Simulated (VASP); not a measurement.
# AlOs (Pm-3m) in VASP: settings compared, part 2 of 2

VASP 6.6.1.

### 4 Single point, PBEsol

This run uses another cell than the first one, of 13.40 Å³/atom, 1.020 times its volume.

File INCAR:

```
PREC = Accurate ; ENCUT = 520
EDIFF = 1E-7 ; ISMEAR = -1
SIGMA = 0.1 ; LREAL = False
LASPH = True ; NELM = 60
ALGO = Normal ; ISIF = 2
LWAVE = False ; LCHARG = False
GGA = PS ; NBANDS = 12
```

File KPOINTS:

```
regular mesh
0
Gamma
  9 9 9
```

File POSCAR:

```
AlOs
1.0
    2.9924317578      0.0000000000      0.0000000000
    0.0000000000      2.9924317578      0.0000000000
    0.0000000000      0.0000000000      2.9924317578
Al Os
1 1
Direct
    0.0000000000      0.0000000000      0.0000000000
    0.5000000000      0.5000000000      0.5000000000
```

Potentials or basis: VASP PAW PBE potentials, release 64 (Al, Os).

The run is started by

```sh
$ cat potpaw_PBE.64/Al/POTCAR potpaw_PBE.64/Os/POTCAR > POTCAR
$ mpirun -np 1 vasp_std > vasp.out
```

OUTCAR:

```text
PREC = Accurate
   ENCUT = 520
   EDIFF = 1E-7
   ISMEAR = -1
   LREAL = False
   LASPH = True
   NELM = 60
   ISIF = 2
   GGA = PS

 ion  position               nearest neighbor table
   1  0.000  0.000  0.000-   2 2.59   2 2.59   2 2.59   2 2.59   2 2.59   2 2.59   2 2.59   2 2.59

   2  0.500  0.500  0.500-   1 2.59   1 2.59   1 2.59   1 2.59   1 2.59   1 2.59   1 2.59   1 2.59

  LATTYP: Found a simple cubic cell.
 ALAT       =     2.9924317578

  Lattice vectors:
[... 547 lines left out ...]
 [... further k-points ...]

------------------------ aborting loop because EDIFF is reached ----------------------------------------

  FORCE on cell =-STRESS in cart. coord.  units (eV):
  Direction    XX          YY          ZZ          XY          YZ          ZX
  --------------------------------------------------------------------------------------
  -------------------------------------------------------------------------------------
  Total        0.0816750      0.0816750      0.0816750      0.0000000      0.0000000     -0.0000000
  in kB        4.8834546      4.8834546      4.8834546      0.0000000      0.0000000     -0.0000000
  external PRESSURE =       4.8834546 kB  Pullay stress =       0.0000000 kB

 VOLUME and BASIS-vectors are now :
 -----------------------------------------------------------------------------
  energy-cutoff  :      520.00
  volume of cell :       26.80
      direct lattice vectors                 reciprocal lattice vectors
     2.992431758  0.000000000  0.000000000     0.334176376  0.000000000  0.000000000
     0.000000000  2.992431758  0.000000000     0.000000000  0.334176376  0.000000000
     0.000000000  0.000000000  2.992431758     0.000000000  0.000000000  0.334176376

 POSITION                                       TOTAL-FORCE (eV/Angst)
 -----------------------------------------------------------------------------------
      0.00000      0.00000      0.00000         0.000000      0.000000      0.000000
      1.49622      1.49622      1.49622         0.000000      0.000000      0.000000
 -----------------------------------------------------------------------------------
    total drift:                                0.000000     -0.000000     -0.000000

  FREE ENERGIE OF THE ION-ELECTRON SYSTEM (eV)
  ---------------------------------------------------
  free  energy   TOTEN  =       -17.1269731170 eV

  energy  without entropy=      -17.0915134259  energy(sigma->0) =      -17.10924327
```

OSZICAR:

```text
N       E                     dE             d eps       ncg     rms          rms(c)
DAV:   1     0.391971861810E+02    0.39197E+02   -0.44651E+03   856   0.743E+02
DAV:   2    -0.157208326019E+02   -0.54918E+02   -0.49088E+02   920   0.204E+02
DAV:   3    -0.179708764969E+02   -0.22500E+01   -0.22214E+01  1060   0.348E+01
DAV:   4    -0.179893282314E+02   -0.18452E-01   -0.18446E-01   928   0.381E+00
DAV:   5    -0.179896815549E+02   -0.35332E-03   -0.35331E-03  1036   0.520E-01    0.154E+01
DAV:   6    -0.172134194727E+02    0.77626E+00   -0.23238E+00  1092   0.113E+01    0.429E+00
DAV:   7    -0.171511629008E+02    0.62257E-01   -0.70634E-02   888   0.196E+00    0.237E+00
DAV:   8    -0.171269868190E+02    0.24176E-01   -0.15593E-02   980   0.810E-01    0.312E-01
DAV:   9    -0.171269772160E+02    0.96030E-05   -0.35195E-04   988   0.157E-01    0.123E-01
DAV:  10    -0.171269734642E+02    0.37518E-05   -0.33511E-05   980   0.345E-02    0.691E-03
DAV:  11    -0.171269733439E+02    0.12030E-06   -0.10168E-06   964   0.864E-03    0.714E-03
DAV:  12    -0.171269730599E+02    0.28400E-06   -0.17682E-07   652   0.284E-03    0.267E-03
DAV:  13    -0.171269731170E+02   -0.57101E-07   -0.11936E-08   520   0.131E-03
   1 F= -.17126973E+02 E0= -.17109243E+02  d E =-.354597E-01
```

stdout:

```text
POSCAR found type information on POSCAR AlOs
 POSCAR found :  2 types and       2 ions
 scaLAPACK will be used
 -----------------------------------------------------------------------------
|                                                                             |
|                                                                             |
|     You enforced a specific xc type in the INCAR file but a different       |
|     I HOPE YOU KNOW WHAT YOU ARE DOING!                                     |
|                                                                             |
 -----------------------------------------------------------------------------

 LDA part: xc-table for (Slater+PW92), standard interpolation
 POSCAR, INCAR and KPOINTS ok, starting setup
 FFT: planning ... GRIDC
 FFT: planning ... GRID_SOFT
 FFT: planning ... GRID
 WAVECAR not read
 entering main loop
```

It took 7.9 s on 1 thread of Intel Xeon Platinum 8259CL at 2.50GHz (Skylake/Cascade Lake), shared host; peak memory 0.14 GiB.

Results:

```yaml
Free_energy: -17.1270 eV
Pressure: 0.5 GPa
Band_gap_on_the_k_mesh: none (metal or under the smearing width)
```

Levels at points of the mesh, in eV from the Fermi level:
| k point | band 3 | band 4 | band 5 | band 6 | band 7 | band 8 | band 9 | band 10 |
| --- | --- | --- | --- | --- | --- | --- | --- | --- |
| (0.00, 0.00, 0.00) | -4.20 | 0.44 | 0.44 | 0.44 | 5.66 | 5.66 | 5.66 | 11.60 |

Caveat: the PAW data sets were made with another functional, which shifts forces and pressure a little. The run has no spin-orbit coupling, so splittings on Os are missing.

### 5 Overview

```tsv
level	potentials or basis	cell	gap on the mesh (eV)	pressure (GPa)
LDA	VASP PAW LDA potentials, release 64 (Al, Os)	Pm-3m, 13.13 Å³/atom	none	0.9
PBEsol+D3(BJ)	VASP PAW PBE potentials, release 64 (Al, Os)	Pm-3m, 13.06 Å³/atom	none	0.6
PBEsol	VASP PAW PBE potentials, release 64 (Al, Os)	Pm-3m, 13.4 Å³/atom	none	0.5
```

Alike in all rows: task single point; no spin polarisation; k mesh 9 × 9 × 9; cutoff (eV) 520; smearing fermi-dirac 0.1 eV.

Caveats: the PAW data sets were made with another functional, which shifts forces and pressure a little (some runs); pairwise dispersion overbinds metals, which lowers pressure and volume (some runs).

Total energies depend on the potentials used, so only differences within one code and one set of settings carry meaning.
